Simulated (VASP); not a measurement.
# BiPdSe (P2_13) in VASP: notebook

BiPdSe is run at these levels: PBEsol; tasks: single point.

All numbers are computed with VASP 6.6.1; they aren't measurements. Logs are shortened: lines on timing, memory, paths and dates and some standing lists are left out, and cuts for length are marked.

## Step 1: The cell of the first run

It takes space group P2_13 (No. 198, cubic). The conventional cell has a = 6.496 Å, b = 6.496 Å, c = 6.496 Å, α = 90.00°, β = 90.00°, γ = 90.00°. Bi (site symmetry 3) has 3 Pd at 2.75 Å and 7 Se at 2.78 to 3.69 Å within 3.7 Å. Within 3.5 Å of Pd (site symmetry 3) lie 3 Se at 2.64 Å and 3 Bi at 2.75 Å. Se (site symmetry 3) has 3 Pd at 2.64 Å and 7 Bi at 2.78 to 3.69 Å within 3.7 Å.

## Step 2: Single point, PBEsol

Input file INCAR:

```
SYSTEM = BiPdSe
PREC     = Accurate       ! precision mode
ENCUT    = 500            ! plane-wave cutoff, eV
EDIFF    = 1E-6           ! SCF threshold, eV
ISMEAR   = 0              ! smearing method
SIGMA    = 0.1            ! smearing width, eV
LREAL    = .False.        ! projectors in reciprocal space
LASPH    = .True.         ! aspherical terms in the spheres
NELM     = 120            ! most SCF steps
ALGO     = Normal         ! electronic algorithm
ISIF     = 2              ! what is computed and relaxed
LWAVE    = .False.        ! write WAVECAR
LCHARG   = .True.         ! write CHGCAR
GGA      = PS             ! functional
LELF     = .True.         ! ELF
LVHAR    = .True.       
NBANDS   = 74             ! bands
GGA_COMPAT= .False.
```

Input file KPOINTS:

```
Automatic mesh
0
Gamma
  4 4 4
  0 0 0
```

Input file POSCAR:

```
BiPdSe
1.0
    6.4956637367      0.0000000000      0.0000000000
    0.0000000000      6.4956637367      0.0000000000
    0.0000000000      0.0000000000      6.4956637367
Bi Pd Se
4 4 4
Direct
    0.1282869000      0.6282869000      0.8717131000
    0.6282869000      0.8717131000      0.1282869000
    0.8717131000      0.1282869000      0.6282869000
    0.3717131000      0.3717131000      0.3717131000
    0.4891696200      0.9891696200      0.5108303800
    0.9891696200      0.5108303800      0.4891696200
    0.5108303800      0.4891696200      0.9891696200
    0.0108303800      0.0108303800      0.0108303800
    0.8809681900      0.3809681900      0.1190318100
    0.3809681900      0.1190318100      0.8809681900
    0.1190318100      0.8809681900      0.3809681900
    0.6190318100      0.6190318100      0.6190318100
```

Potentials or basis: VASP PAW PBE potentials, release 64 (Bi_d, Pd, Se).

On the command line:

```bash
> cat potpaw_PBE.64/Bi_d/POTCAR potpaw_PBE.64/Pd/POTCAR potpaw_PBE.64/Se/POTCAR > POTCAR
> mpirun -np 1 vasp_std > vasp.out
```

OUTCAR:

```text
SYSTEM = BiPdSe
   PREC = Accurate
   ENCUT = 500
   EDIFF = 1E-6
   ISMEAR = 0
   LREAL = .False.
   LASPH = .True.
   NELM = 120
   ISIF = 2
   GGA = PS

 ion  position               nearest neighbor table
   1  0.128  0.628  0.872-   6 2.75   8 2.75   7 2.75   9 2.78
   2  0.628  0.872  0.128-   5 2.75   7 2.75   8 2.75  10 2.78
   3  0.872  0.128  0.628-   6 2.75   8 2.75   5 2.75  11 2.78
   4  0.372  0.372  0.372-   5 2.75   7 2.75   6 2.75  12 2.78
   5  0.489  0.989  0.511-  10 2.64  11 2.64  12 2.64   4 2.75   2 2.75   3 2.75
   6  0.989  0.511  0.489-   9 2.64  11 2.64  12 2.64   3 2.75   1 2.75   4 2.75
   7  0.511  0.489  0.989-   9 2.64  10 2.64  12 2.64   4 2.75   2 2.75   1 2.75
   8  0.011  0.011  0.011-   9 2.64  10 2.64  11 2.64   3 2.75   1 2.75   2 2.75
   9  0.881  0.381  0.119-   6 2.64   7 2.64   8 2.64   1 2.78
  10  0.381  0.119  0.881-   5 2.64   7 2.64   8 2.64   2 2.78
  11  0.119  0.881  0.381-   5 2.64   6 2.64   8 2.64   3 2.78
  12  0.619  0.619  0.619-   5 2.64   6 2.64   7 2.64   4 2.78

  LATTYP: Found a simple cubic cell.
 ALAT       =     6.4956637367

  Lattice vectors:

 A1 = (   6.4956637367,   0.0000000000,   0.0000000000)
 A2 = (   0.0000000000,   6.4956637367,   0.0000000000)
 A3 = (   0.0000000000,   0.0000000000,   6.4956637367)

Analysis of symmetry for initial positions (statically):
=====================================================================
 Subroutine PRICEL returns:
 Original cell was already a primitive cell.

 Routine SETGRP: Setting up the symmetry group for a
 simple cubic supercell.

 Subroutine GETGRP returns: Found 12 space group operations
 (whereof  3 operations were pure point group operations)
 out of a pool of 48 trial point group operations.

The static configuration has the point symmetry C_3 .
 The point group associated with its full space group is T   .

Analysis of symmetry for dynamics (positions and initial velocities):
=====================================================================
 Subroutine PRICEL returns:
 Original cell was already a primitive cell.

 Routine SETGRP: Setting up the symmetry group for a
 simple cubic supercell.

 Subroutine GETGRP returns: Found 12 space group operations
 (whereof  3 operations were pure point group operations)
 out of a pool of 48 trial point group operations.

The dynamic configuration has the point symmetry C_3 .
 The point group associated with its full space group is T   .

 Subroutine INISYM returns: Found 12 space group operations
 (whereof  3 operations are pure point group operations),
 and found     1 'primitive' translations

----------------------------------------------------------------------------------------

                                     Primitive cell

  volume of cell :     274.0757

  direct lattice vectors                    reciprocal lattice vectors
     6.495663737  0.000000000  0.000000000     0.153948856  0.000000000  0.000000000
     0.000000000  6.495663737  0.000000000     0.000000000  0.153948856  0.000000000
     0.000000000  0.000000000  6.495663737     0.000000000  0.000000000  0.153948856

  length of vectors
     6.495663737  6.495663737  6.495663737     0.153948856  0.153948856  0.153948856

  position of ions in fractional coordinates (direct lattice)
     0.128286900  0.628286900  0.871713100
     0.628286900  0.871713100  0.128286900
     0.871713100  0.128286900  0.628286900
     0.371713100  0.371713100  0.371713100
     0.489169620  0.989169620  0.510830380
     0.989169620  0.510830380  0.489169620
     0.510830380  0.489169620  0.989169620
     0.010830380  0.010830380  0.010830380
     0.880968190  0.380968190  0.119031810
     0.380968190  0.119031810  0.880968190
     0.119031810  0.880968190  0.380968190
     0.619031810  0.619031810  0.619031810

  ion indices of the primitive-cell ions
   primitive index   ion index
                 1           1
                 2           2
                 3           3
                 4           4
                 5           5
                 6           6
                 7           7
                 8           8
                 9           9
                10          10
                11          11
                12          12

----------------------------------------------------------------------------------------

 KPOINTS: Automatic mesh

Automatic generation of k-mesh.
 Grid dimensions read from file:
 generate k-points for:    4    4    4

 Generating k-lattice:

  Cartesian coordinates                     Fractional coordinates (reciprocal lattice)
     0.038487214  0.000000000  0.000000000     0.250000000  0.000000000  0.000000000
     0.000000000  0.038487214  0.000000000     0.000000000  0.250000000  0.000000000
     0.000000000  0.000000000  0.038487214     0.000000000  0.000000000  0.250000000

  Length of vectors
     0.038487214  0.038487214  0.038487214

  Shift w.r.t. Gamma in fractional coordinates (k-lattice)
     0.000000000  0.000000000  0.000000000

 Subroutine IBZKPT returns following result:
 ===========================================

 Found     11 irreducible k-points:

 Following reciprocal coordinates:
            Coordinates               Weight
  0.000000  0.000000  0.000000      1.000000
  0.250000  0.000000  0.000000      6.000000
  0.500000  0.000000  0.000000      3.000000
  0.250000  0.250000  0.000000     12.000000
  0.500000  0.250000  0.000000      6.000000
 -0.250000  0.500000  0.000000      6.000000
  0.500000  0.500000  0.000000      3.000000
  0.250000  0.250000  0.250000      8.000000
  0.500000  0.250000  0.250000     12.000000
  0.500000  0.500000  0.250000      6.000000
  0.500000  0.500000  0.500000      1.000000
   k-points           NKPTS =     11   k-points in BZ     NKDIM =     11   number of bands    NBANDS=     74
   number of dos      NEDOS =    301   number of ions     NIONS =     12
   total plane-waves  NPLWV = 110592
   dimension x,y,z NGX =    48 NGY =   48 NGZ =   48
   dimension x,y,z NGXF=    96 NGYF=   96 NGZF=   96
   ions per type =               4   4   4
   NGX,Y,Z   is equivalent  to a cutoff of  12.28, 12.28, 12.28 a.u.
   NGXF,Y,Z  is equivalent  to a cutoff of  24.57, 24.57, 24.57 a.u.
 SYSTEM =  BiPdSe
   PREC   = accura    normal or accurate (medium, high low for compatibility)
   ISTART =      0    job   : 0-new  1-cont  2-samecut
   ICHARG =      2    charge: 1-file 2-atom 10-const
   ISPIN  =      1    spin polarized calculation?
   LNONCOLLINEAR =      F non collinear calculations
   LSORBIT =      F    spin-orbit coupling
   LASPH  =      T    aspherical Exc in radial PAW
   ENCUT  =  500.0 eV  36.75 Ry    6.06 a.u.  11.84 11.84 11.84*2*pi/ulx,y,z
   NELM   =    120;   NELMIN=  2; NELMDL= -5     # of ELM steps
   EDIFF  = 0.1E-05   stopping-criterion for ELM
   LREAL  =      F    real-space projection
   EDIFFG = 0.1E-04   stopping-criterion for IOM
   NSW    =      0    number of steps for IOM
   IBRION =     -1    ionic relax: 0-MD 1-quasi-New 2-CG
   NFREE  =      0    steps in history (QN), initial steepest desc. (CG)
   ISIF   =      2    stress and relaxation
   ISYM   =      2    0-nonsym 1-usesym 2-fastsym
   POTIM  = 0.5000    time-step for ionic-motion
   TEBEG  =    0.0;   TEEND  =   0.0 temperature during run
   PSTRESS=    0.0 pullay stress
   NELECT =     124.0000    total number of electrons
   NUPDOWN=      -1.0000    fix difference up-down
   EMIN   =  10.00;   EMAX   =-10.00  energy-range for DOS
   EFERMI =   0.00;   METHOD = LEGACY
   ISMEAR =     0;   SIGMA  =   0.10  broadening in eV -4-tet -1-fermi 0-gaus
   EFERMI_NEDOS =   21; number of points for ismear=-14 and -15
   IALGO  =     38    algorithm
   IMIX   =      4    mixing-type and parameters
     AMIX     =   0.40;   BMIX     =  1.00
     AMIX_MAG =   1.60;   BMIX_MAG =  1.00
  volume/ion in A,a.u.               =      22.84       154.13
  Fermi-wavevector in a.u.,A,eV,Ry     =   1.256778  2.374966 21.490274  1.579491
  Thomas-Fermi vector in A             =   2.390469
   LORBIT       =      0    0 simple, 1 ext, 2 COOP (PROOUT), +10 PAW based schemes
   GGA     = PS    functional components
   LHFCALC =     F    Hartree Fock is set to
   AEXX    =    0.0000 exact exchange contribution
   IVDW    =     0    specifies the selected vdW correction
   LEPSILON=     F    determine dielectric tensor
   LRPA    =     F    only Hartree local field effects (RPA)
 non-spin polarized calculation
 Gauss-broadening in eV      SIGMA  =   0.10
  energy-cutoff  :      500.00
  volume of cell :      274.08
 maximum number of plane-waves:      6984
   NGX = 23   NGY = 23   NGZ = 23

 number of electron     123.9999984 magnetization

 Free energy of the ion-electron system (eV)
  ---------------------------------------------------
  ext. energy  EPLUGINS =         0.00000000
  ---------------------------------------------------
  free energy    TOTEN  =       -61.20009070 eV

  energy without entropy =      -61.17946937  energy(sigma->0) =      -61.18978003

 E-fermi :   6.9979     XC(G=0): -10.8865

 val. band max:        6.8984815075   @ k =   0.5000   0.2500   0.0000
 cond. band min:       7.0056728795   @ k =   0.5000   0.5000   0.2500
 fundamental gap:      0.1071913721
 Fermi energy:         6.9978777729

 k-point     1 :       0.0000    0.0000    0.0000
  band No.  band energies     occupation
      1     -15.8732      2.00000
      2     -15.8635      2.00000
      3     -15.8635      2.00000
      4     -15.8635      2.00000
      5     -15.8239      2.00000
      6     -15.8239      2.00000
[... 66 lines left out ...]
     73      11.6748      0.00000
     74      13.0754      0.00000
[... 768 lines left out ...]
     73      12.3326      0.00000
     74      12.3326      0.00000

------------------------ aborting loop because EDIFF is reached ----------------------------------------

  FORCE on cell =-STRESS in cart. coord.  units (eV):
  Direction    XX          YY          ZZ          XY          YZ          ZX
  --------------------------------------------------------------------------------------
  -------------------------------------------------------------------------------------
  Total       -4.5782046     -4.5782046     -4.5782046      0.0000000      0.0000000     -0.0000000
  in kB      -26.7630238    -26.7630238    -26.7630238      0.0000000      0.0000000     -0.0000000
  external PRESSURE =     -26.7630238 kB  Pullay stress =       0.0000000 kB

 VOLUME and BASIS-vectors are now :
 -----------------------------------------------------------------------------
  energy-cutoff  :      500.00
  volume of cell :      274.08
      direct lattice vectors                 reciprocal lattice vectors
     6.495663737  0.000000000  0.000000000     0.153948856  0.000000000  0.000000000
     0.000000000  6.495663737  0.000000000     0.000000000  0.153948856  0.000000000
     0.000000000  0.000000000  6.495663737     0.000000000  0.000000000  0.153948856

 POSITION                                       TOTAL-FORCE (eV/Angst)
 -----------------------------------------------------------------------------------
      0.83331      4.08114      5.66236         0.035540      0.035540     -0.035540
      4.08114      5.66236      0.83331         0.035540     -0.035540      0.035540
      5.66236      0.83331      4.08114        -0.035540      0.035540      0.035540
      2.41452      2.41452      2.41452        -0.035540     -0.035540     -0.035540
      3.17748      6.42531      3.31818        -0.110016     -0.110016      0.110016
      6.42531      3.31818      3.17748        -0.110016      0.110016     -0.110016
      3.31818      3.17748      6.42531         0.110016     -0.110016     -0.110016
      0.07035      0.07035      0.07035         0.110016      0.110016      0.110016
      5.72247      2.47464      0.77319        -0.049078     -0.049078      0.049078
      2.47464      0.77319      5.72247        -0.049078      0.049078     -0.049078
      0.77319      5.72247      2.47464         0.049078     -0.049078     -0.049078
      4.02102      4.02102      4.02102         0.049078      0.049078      0.049078
 -----------------------------------------------------------------------------------
    total drift:                               -0.000000     -0.000000      0.000000

  FREE ENERGIE OF THE ION-ELECTRON SYSTEM (eV)
  ---------------------------------------------------
  free  energy   TOTEN  =       -61.2000907007 eV

  energy  without entropy=      -61.1794693690  energy(sigma->0) =      -61.18978003
```

It took 5.6 min on 1 thread of Oxide Virtual Turin-like, shared host; peak memory 0.38 GiB.

What came out:

| Quantity | Value |
| --- | --- |
| Free energy | -61.2001 eV |
| Pressure | -2.7 GPa |
| Largest force | 0.191 eV/Å |
| Band gap on the k mesh | zero (bands 62 and 63 overlap by 1.15 eV) |

Forces on the atoms (eV/Å):
```
Bi   0.036  0.036 -0.036
Bi   0.036 -0.036  0.036
Bi  -0.036  0.036  0.036
Bi  -0.036 -0.036 -0.036
Pd  -0.110 -0.110  0.110
Pd  -0.110  0.110 -0.110
Pd   0.110 -0.110 -0.110
Pd   0.110  0.110  0.110
Se  -0.049 -0.049  0.049
Se  -0.049  0.049 -0.049
Se   0.049 -0.049 -0.049
Se   0.049  0.049  0.049
```

Levels at points of the mesh, in eV from the Fermi level:
| k point | band 60 | band 61 | band 62 | band 63 | band 64 | band 65 |
| --- | --- | --- | --- | --- | --- | --- |
| (0.00, 0.00, 0.00) | -1.14 | -0.72 | -0.72 | -0.72 | 1.04 | 2.07 |
| (0.50, 0.00, 0.00) | -1.28 | -0.21 | -0.21 | 0.89 | 0.89 | 1.53 |
| (0.50, 0.50, 0.00) | -0.98 | 0.36 | 0.36 | 0.37 | 0.37 | 0.96 |
| (0.50, 0.50, 0.50) | -1.33 | -0.79 | -0.79 | -0.79 | -0.79 | 1.90 |

Caveat: the PAW data sets were made with another functional, which shifts forces and pressure a little; spin-orbit coupling is left out, which moves the levels of the heavy elements.

## Step 3: Single point, PBEsol

This run uses another cell than the first one, of 22.08 Å³/atom.

Input file INCAR:

```
PREC = Accurate
ENCUT = 500
EDIFF = 1E-6
ISMEAR = 0
SIGMA = 0.1
LREAL = F
LASPH = T
NELM = 120
ALGO = Normal
ISIF = 2
LWAVE = F
LCHARG = F
GGA = PS
NBANDS = 74
GGA_COMPAT = F
```

Input file KPOINTS:

```
regular mesh
0
Gamma
  6 6 6
```

Input file POSCAR:

```
BiPdSe
1.0
    6.4227043540      0.0000000000      0.0000000000
    0.0000000000      6.4227043540      0.0000000000
    0.0000000000      0.0000000000      6.4227043540
Bi Pd Se
4 4 4
Direct
    0.1318173745      0.6318173745      0.8681826255
    0.6318173745      0.8681826255      0.1318173745
    0.8681826255      0.1318173745      0.6318173745
    0.3681826255      0.3681826255      0.3681826255
    0.4851320039      0.9851320039      0.5148679961
    0.9851320039      0.5148679961      0.4851320039
    0.5148679961      0.4851320039      0.9851320039
    0.0148679961      0.0148679961      0.0148679961
    0.8812963220      0.3812963220      0.1187036780
    0.3812963220      0.1187036780      0.8812963220
    0.1187036780      0.8812963220      0.3812963220
    0.6187036780      0.6187036780      0.6187036780
```

Potentials or basis: VASP PAW PBE potentials, release 64 (Bi_d, Pd, Se).

On the command line:

```bash
> cat potpaw_PBE.64/Bi_d/POTCAR potpaw_PBE.64/Pd/POTCAR potpaw_PBE.64/Se/POTCAR > POTCAR
> mpirun -np 1 vasp_std > vasp.out
```

Wall time 11 min (1 thread of Oxide Virtual Turin-like, shared host); peak memory 0.5 GiB.

The run converged. Its results:

| Item | Value |
| --- | --- |
| Free energy | -61.2608 eV |
| Pressure | 0.1 GPa |
| Largest force | 0.009 eV/Å |
| Band gap on the k mesh | zero (bands 62 and 63 overlap by 1.17 eV) |

Forces in eV/Å, atoms in the order of the input:
```
Bi   0.005  0.005 -0.005
Bi   0.005 -0.005  0.005
Bi  -0.005  0.005  0.005
Bi  -0.005 -0.005 -0.005
Pd  -0.001 -0.001  0.001
Pd  -0.001  0.001 -0.001
Pd   0.001 -0.001 -0.001
Pd   0.001  0.001  0.001
Se   0.001  0.001 -0.001
Se   0.001 -0.001  0.001
Se  -0.001  0.001  0.001
Se  -0.001 -0.001 -0.001
```

Levels at points of the mesh, in eV from the Fermi level:
```csv
k point,band 60,band 61,band 62,band 63,band 64,band 65
"(0.00, 0.00, 0.00)",-1.25,-0.78,-0.78,-0.78,0.81,2.06
"(0.50, 0.00, 0.00)",-1.32,-0.32,-0.32,0.84,0.84,1.50
"(0.50, 0.50, 0.00)",-1.11,0.30,0.30,0.30,0.30,0.91
"(0.50, 0.50, 0.50)",-1.46,-0.87,-0.87,-0.87,-0.87,1.90
```

Caveat: the PAW data sets were made with another functional, which shifts forces and pressure a little; spin-orbit coupling is left out, which moves the levels of the heavy elements.

The gap in the log of VASP goes by the Fermi energy; the results here count the filled bands.